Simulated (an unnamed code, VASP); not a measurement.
# Ca2Ge3: VASP beside the unnamed code, part 2 of 2

One calculation is typed for both programs; each brings its own data sets and cutoff. How far apart do they land?

VASP 6.6.1 and the unnamed code.

So far: The structure; VASP: single point, PBEsol.

### Step 3. The unnamed code: single point, PBEsol

Level of this step: the unnamed code beside VASP: Kohn-Sham DFT, plane waves, PBEsol (unnamed code).

The unnamed code runs on its default PAW (the set named soft_2) files.

The same cell, functional, mesh and smearing now go to the unnamed code, which takes its cutoff from its data sets.

Contents of input.yaml:

```yaml
crystal:
  lattice:
    - [4.0492757541, 0.0, 0.0]
    - [-2.0246378771, 3.50677567, 0.0]
    - [0.0, 0.0, 30.3883686511]
  atoms:
    - { symbol: Ca, position: [0.0, 0.0, 0.24680496] }
    - { symbol: Ca, position: [0.66666667, 0.33333333, 0.41903856] }
    - { symbol: Ca, position: [0.66666667, 0.33333333, 0.5764037115] }
    - { symbol: Ca, position: [0.33333333, 0.66666667, 0.7446081293] }
    - { symbol: Ge, position: [0.66666667, 0.33333333, 0.31436973] }
    - { symbol: Ge, position: [0.0, 0.0, 0.35147379] }
    - { symbol: Ge, position: [0.33333333, 0.66666667, 0.48279194] }
    - { symbol: Ge, position: [0.0, 0.0, 0.515810743] }
    - { symbol: Ge, position: [0.33333333, 0.66666667, 0.6435201152] }
    - { symbol: Ge, position: [0.66666667, 0.33333333, 0.680061745] }
hamiltonian:
  xc: pbesol
  pseudopotentials: { kind: paw }
kpoints:
  mp_grid: { grid: [6, 6, 1] }
scf:
  occupations: { method: methfessel_paxton, width: 0.1 }
  n_extra_bands: 6
efield:
  axis: 3
  dipole_correction: true
  ramp_width: 0.04
output:
  forces: true
  eigenvalues: true
```

Run with:

```bash
> dft run input.yaml --threads 4 --pin off --max-ram 9216MiB --backend cpu --events-out ev --progress --plain --runs-dir out
```

Numbers of over 12 decimals in the logs are rounded to 6 here.

The program printed:

```text
scf.n_extra_bands = 6 over 62 filled bands (N_el = 124.0): the run solves 68 bands
Engine: dft, x86_64-unknown-linux-gnu
Pseudopotentials: kind: paw
Pseudopotential: Ca, paw, valence charge 10, recommended cutoff 420 eV (normal), Ca.paw
Pseudopotential: Ge, paw, valence charge 14, recommended cutoff 420 eV (normal), Ge.paw
Functional definition: PBEsol
  exchange = pbesol_x
  correlation = pbesol_c
Crystal: 10 atoms, lattice volume = 431.512 Å³
Basis set: ecut = 420 eV, 8429 PW (Γ), exchange–correlation on 60×60×432 points (8 copies of the dense FFT grid, shifted against one another)
Bands: 68, of which v1, the nominal top of the filled ones, is band 62 counted from 1 (61 counted from 0)
Symmetry: 6 space group operations
Space group: P3m1 (ITA 156), of the structure as read, at distance tolerance 7.6e-5 Å
k-points: 7 of 36 (time reversal used)
Non-local potential: Ca, projectors of the file, l = 0: 3, l = 1: 2, l = 2: 2
Non-local potential: Ge, projectors of the file, l = 0: 2, l = 1: 2, l = 2: 3, l = 3: 1
PAW form: soft (Blöchl's): semilocal exchange-correlation on the pseudo side does not see the compensation charge
PAW frozen core: Ca, regenerated for the run's functional, and the local potential with it (the file was generated under x = pbe(κ = 0.804, μ = 0.219515), c = pbe(β = 0.066725))
PAW frozen core: Ge, regenerated for the run's functional, and the local potential with it (the file was generated under x = pbe(κ = 0.804, μ = 0.219515), c = pbe(β = 0.066725))
PAW one-centre angular grid: Ca, 110 points (default); XC on 64 Gauss nodes
PAW one-centre angular grid: Ge, 590 points (default); XC on 64 Gauss nodes
Initial density: superposition of atomic densities (neutral atoms: chi_scale 0, normalization atom), corrected by the library's trained network
Initial wavefunctions: pseudopotential atomic-orbital guess
Functional: x = pbesol(κ = 0.804, μ = 0.123457), c = pbesol(β = 0.046)
SCF iter   1: F=—  HF=-32699.426866 eV  |F-HF|=—  |Δ(HF+E_count)|=         —  Δρ=3.16e-3  dr2=1.79e0  ethr=1.77e-3  p=-0.011 e·Å  D=-4.67e-3 V/Å  ΔV_dip=0.14 eV  dr2_dipole=1.16e0  V_vac-E_F(+/−)=3.31/3.17 eV  ⟨swp⟩=7.3  Hψ=1873  notcnv=0
efield: sawtooth ramp at fractional position 0.9757 (placed from the atoms, in the widest stretch of the axis that holds none; the zero of the levels goes with the place), width 0.0400; the density the first Hamiltonian is built on has a dipole p = -0.011 e·Å; the dipole correction subtracts the counter field D = -4.67e-3 V/Å, which shifts the + side's vacuum level by +0.14 eV against the − side's; the planar-averaged density in the ramp window peaks in size at 1.9e-5 e/Å³
preconditioner: auto → LDOS  [insulator: Δε(μ)=0.096 eV  Ē_g=19.484 eV  σ=0.100 eV  W_gap=0.69  n_scr=98 (ndim 8)  ℏωp=19.3 eV  f_vac=0.381  D(μ)=7.24/eV (n_scr^D=16)  ε∞_Penn≈2.0  β→1.0]
SCF iter   2: F=—  HF=-32699.381152 eV  |F-HF|=—  |Δ(HF+E_count)|=   4.57e-2  S|Δr|=    0.00e0  Δρ=1.51e-3  dr2=4.86e-2  ethr=1.45e-3  p=-0.001 e·Å  D=-4.21e-4 V/Å  ΔV_dip=0.01 eV  dr2_dipole=4.71e-3  V_vac-E_F(+/−)=3.35/3.34 eV  ⟨swp⟩=2.0  Hψ=605  notcnv=0  defer=4
SCF iter   3: F=—  HF=-32699.376819 eV  |F-HF|=—  |Δ(HF+E_count)|=   4.33e-3  S|Δr|=    0.00e0  Δρ=1.08e-3  dr2=2.77e-2  ethr=3.92e-5  p=0.000 e·Å  D=1.96e-4 V/Å  ΔV_dip=-0.01 eV  dr2_dipole=5.96e-3  V_vac-E_F(+/−)=3.38/3.38 eV  ⟨swp⟩=2.0  Hψ=890  notcnv=0  defer=4
SCF iter   4: F=—  HF=-32699.372717 eV  |F-HF|=—  |Δ(HF+E_count)|=   4.10e-3  S|Δr|=    0.00e0  Δρ=3.32e-4  dr2=4.79e-3  ethr=2.23e-5  p=0.002 e·Å  D=7.50e-4 V/Å  ΔV_dip=-0.02 eV  dr2_dipole=1.02e-3  V_vac-E_F(+/−)=3.39/3.41 eV  ⟨swp⟩=2.0  Hψ=868  notcnv=0  defer=4
SCF iter   5: F=—  HF=-32699.372172 eV  |F-HF|=—  |Δ(HF+E_count)|=   5.46e-4  S|Δr|=    0.00e0  Δρ=1.50e-4  dr2=7.19e-4  ethr=3.86e-6  p=0.003 e·Å  D=1.26e-3 V/Å  ΔV_dip=-0.04 eV  dr2_dipole=2.77e-4  V_vac-E_F(+/−)=3.40/3.44 eV  ⟨swp⟩=2.0  Hψ=878  notcnv=0  defer=4
SCF iter   6: F=—  HF=-32699.372086 eV  |F-HF|=—  |Δ(HF+E_count)|=   8.56e-5  S|Δr|=    0.00e0  Δρ=6.89e-5  dr2=8.91e-5  ethr=5.80e-7  p=0.004 e·Å  D=1.47e-3 V/Å  ΔV_dip=-0.04 eV  dr2_dipole=5.35e-5  V_vac-E_F(+/−)=3.41/3.45 eV  ⟨swp⟩=2.3  Hψ=633  notcnv=0  defer=4
SCF iter   7: F=—  HF=-32699.372290 eV  |F-HF|=—  |Δ(HF+E_count)|=   2.04e-4  S|Δr|=    0.00e0  Δρ=2.40e-5  dr2=7.80e-6  ethr=7.19e-8  p=0.004 e·Å  D=1.50e-3 V/Å  ΔV_dip=-0.05 eV  dr2_dipole=1.44e-6  V_vac-E_F(+/−)=3.41/3.46 eV  ⟨swp⟩=2.3  Hψ=672  notcnv=0  defer=4
SCF iter   8: F=—  HF=-32699.372290 eV  |F-HF|=—  |Δ(HF+E_count)|=   4.09e-7  S|Δr|=    0.00e0  Δρ=1.14e-5  dr2=1.62e-6  ethr=6.29e-9  p=0.003 e·Å  D=1.46e-3 V/Å  ΔV_dip=-0.04 eV  dr2_dipole=4.85e-7  V_vac-E_F(+/−)=3.41/3.46 eV  ⟨swp⟩=2.0  Hψ=882  notcnv=0  defer=4
SCF iter   9: F=—  HF=-32699.372290 eV  |F-HF|=—  |Δ(HF+E_count)|=   3.67e-7  S|Δr|=    0.00e0  Δρ=3.23e-6  dr2=2.64e-7  ethr=1.30e-9  p=0.003 e·Å  D=1.44e-3 V/Å  ΔV_dip=-0.04 eV  dr2_dipole=1.08e-7  V_vac-E_F(+/−)=3.41/3.46 eV  ⟨swp⟩=2.1  Hψ=880  notcnv=0  defer=4
SCF iter  10: F=-32699.372290 eV  HF=-32699.372290 eV  |F-HF|=2.01e-8  |Δ(HF+E_count)|=   2.78e-8  S|Δr|=    0.00e0  Δρ=1.41e-6  dr2=3.36e-8  ethr=8.06e-11  p=0.003 e·Å  D=1.43e-3 V/Å  ΔV_dip=-0.04 eV  dr2_dipole=4.06e-9  V_vac-E_F(+/−)=3.41/3.45 eV  ⟨swp⟩=10.1  Hψ=2033  notcnv=0
SCF 1 converged in 10 iterations: F = -32699.372290 eV  dr2 = 3.36e-8
  greatest PAW one-centre occupation: 0.998 electrons in one spin orbital (limit 2), on the Ge atom at site 9 (counted from 0), in its partial waves of l = 2
SCF converged after 10 iterations
Stability not checked: this state was not tested for a lower state beside it, because cold or Methfessel-Paxton smearing, or corrected tetrahedra, fill the levels in a way that the test cannot read (fill_not_monotonic; see scf.lower_state_search)
Free energy (F): -32699.372290 eV
Harris-Foulkes:  -32699.372290 eV  (|F-HF|=2.01e-8)
Internal energy: -32699.373604 eV  (E = F + TS)
E sigma→0 (E₀):  -32699.372618 eV
Entropy (-TS):   0.001314 eV (0.131 meV/atom)
Fermi energy:    3.556236 eV
Dipole field:    D = 0.001486 V/Å  (p = 0.003544 e·Å, saw-weighted, corrected)
Work function:   Φ+ = 3.4099 eV   Φ− = 3.4552 eV
Levels:          The Fermi level and band energies are counted from a zero that moves with the ramp; work functions are not
--- Per-component energies (eV) ---
  E_band       = -2055.654758
  E_kinetic    = 1777.161120
  E_local      = -126774.129454  (includes V_loc(G=0)·N_el)
  E_nonlocal   = 2773.167469
  E_hartree    = 61682.278363
  E_xc         = -991.330477
  E_vxc        = -1067.118691  (∫ρ·V_xc dr)
  E_paw        = -15216.156971  (= ΣΔE_a)
  E_vpaw       = -2129.243965  (= ΣTr[D̂ρ^β])
  E_aug_tail   = 0.001646  (compensation charges beyond the density's cutoff)
  E_efield     = 0.000003  (sawtooth field / dipole correction)
  E_vefield    = -0.010531  (∫n·V_field dr)
  E_ewald      = 44043.651902
  E_core_change = 5.982795  (= ΣΔE_core)
  E_smearing   = 0.001314  (= −TS)
  E_closure    = 0.000000  (closes the sum)
  Σ components = -32699.372290   (vs F -32699.372290, Δ=0.00e0)
--- Forces (eV/Å), atoms counted from 1 ---
  atom   1  Ca     0.00000000     0.00000000     0.31789081
  atom   2  Ca    -0.00000000    -0.00000000     0.06339906
  atom   3  Ca     0.00000000     0.00000000     0.00138319
  atom   4  Ca     0.00000000    -0.00000000    -0.02089603
  atom   5  Ge    -0.00000000     0.00000000     0.04480735
  atom   6  Ge     0.00000000    -0.00000000    -0.21977387
  atom   7  Ge     0.00000000    -0.00000000    -0.12005698
  atom   8  Ge    -0.00000000     0.00000000    -0.07126668
  atom   9  Ge     0.00000000    -0.00000000     0.07953278
  atom  10  Ge     0.00000000     0.00000000    -0.07511045
  max |Σ_I F_I| component: 9.08e-5 eV/Å
--- Band table (eV; the first three rows and the last of 7) ---
  k-point 0: bands = [... 58 lower, 2.7986, 2.9212, 2.9212, 3.1143, 3.8172, 3.8917, 4.0517, 4.3002, ... 2 higher]
  k-point 1: bands = [... 58 lower, 2.3055, 2.4117, 2.9101, 3.4634, 3.5801, 4.2851, 4.3762, 4.5833, ... 2 higher]
  k-point 2: bands = [... 58 lower, 1.9510, 2.0622, 2.2332, 3.1011, 3.2297, 3.9351, 4.0883, 4.1813, ... 2 higher]
  k-point 6: bands = [... 58 lower, 1.3017, 1.4152, 1.4313, 3.7118, 3.7584, 4.6462, 4.6876, 4.6951, ... 2 higher]
```

The job ended after 3.7 s (4 threads of Intel Xeon Platinum 8488C (Sapphire Rapids), shared host; peak memory 0.99 GiB; 14 s of CPU time).

### Step 4. Differences

Known differences besides the PAW data sets themselves: the data sets hold 124 valence electrons in the unnamed code (default PAW (the set named soft_2) files) and 56 in VASP; the cutoff is 420 eV in the unnamed code and 300 eV in VASP (PREC = Normal); the unnamed code makes its cores anew for this functional, VASP keeps those of its PBE data sets; VASP leaves aspherical gradient terms in its spheres out (LASPH is not set), the unnamed code keeps them. Total energies have different zeros and are not compared.

Both answers:

| quantity | unnamed code | VASP | difference |
| --- | --- | --- | --- |
| work function, lower of the two faces (eV) | 3.41 | 3.40 | +0.01 |
| work function, higher of the two faces (eV) | 3.46 | 3.44 | +0.02 |

Forces (eV/Å; atoms numbered as in POSCAR):

```
atom       unnamed x, y, z          VASP x, y, z
 Ca1   0.000, 0.000, 0.318   0.000, 0.000, 0.298
 Ca2   0.000, 0.000, 0.063   0.000, 0.000, 0.072
 Ca3   0.000, 0.000, 0.001  0.000, 0.000, -0.004
 Ca4  0.000, 0.000, -0.021   0.000, 0.000, 0.004
 Ge5   0.000, 0.000, 0.045  0.000, 0.000, -0.016
 Ge6  0.000, 0.000, -0.220  0.000, 0.000, -0.160
 Ge7  0.000, 0.000, -0.120  0.000, 0.000, -0.183
 Ge8  0.000, 0.000, -0.071  0.000, 0.000, -0.012
 Ge9   0.000, 0.000, 0.080   0.000, 0.000, 0.017
Ge10  0.000, 0.000, -0.075  0.000, 0.000, -0.016
```

The forces differ by 28 meV/Å r.m.s., which is 38.9 % of the r.m.s. force of 0.07 eV/Å (both taken over all components).

### Step 5. What moves the difference

The difference is large enough to ask for its cause, so further runs change the set-up of one program at a time, as the table lists.

| run | r.m.s. force difference (meV/Å) |
| --- | --- |
| as above | 28 |
| cores kept as stored, as VASP does, whose cores stay as stored | 28 |
| unnamed code's larger PAW set (cutoff 620 eV) | 27 |
| norm-conserving potentials (cutoff 1061 eV) | 27 |

Wall times of the further runs, in the table's order: the unnamed code 3.6 s, the unnamed code 9.8 s and the unnamed code 17 s, on 4 threads of Intel Xeon Platinum 8488C (Sapphire Rapids), shared host.

### Step 6. What came out

```
r.m.s. force difference (single point, PBEsol) : 28 meV/Å
```

What this shows: The r.m.s. force difference is 28 meV/Å (single point, PBEsol), beyond the 12 meV/Å picked in this series as the mark of a large difference. For single point, PBEsol: no further run halves the r.m.s. force difference; only the unnamed code's side was varied, and the unnamed code's runs with other potentials lie closer to each other than to VASP, which for this quantity points to VASP's side; this was not tested here. Differences of this kind measure data sets and numerical settings, not the functional's error against experiment.

[Lines on the potential files, build, host, timing and source positions are cut from VASP's logs without a mark.]

[Logs are printed without paths, hosts, clocks, repeated set-up lines and the standing remarks that a program may print on its own settings, such as how far it seeks lower states.]

[Hosts, paths, dates, database ids (printed as entryN), source tags and the programs' standing remarks are cut or masked in the printed files.]
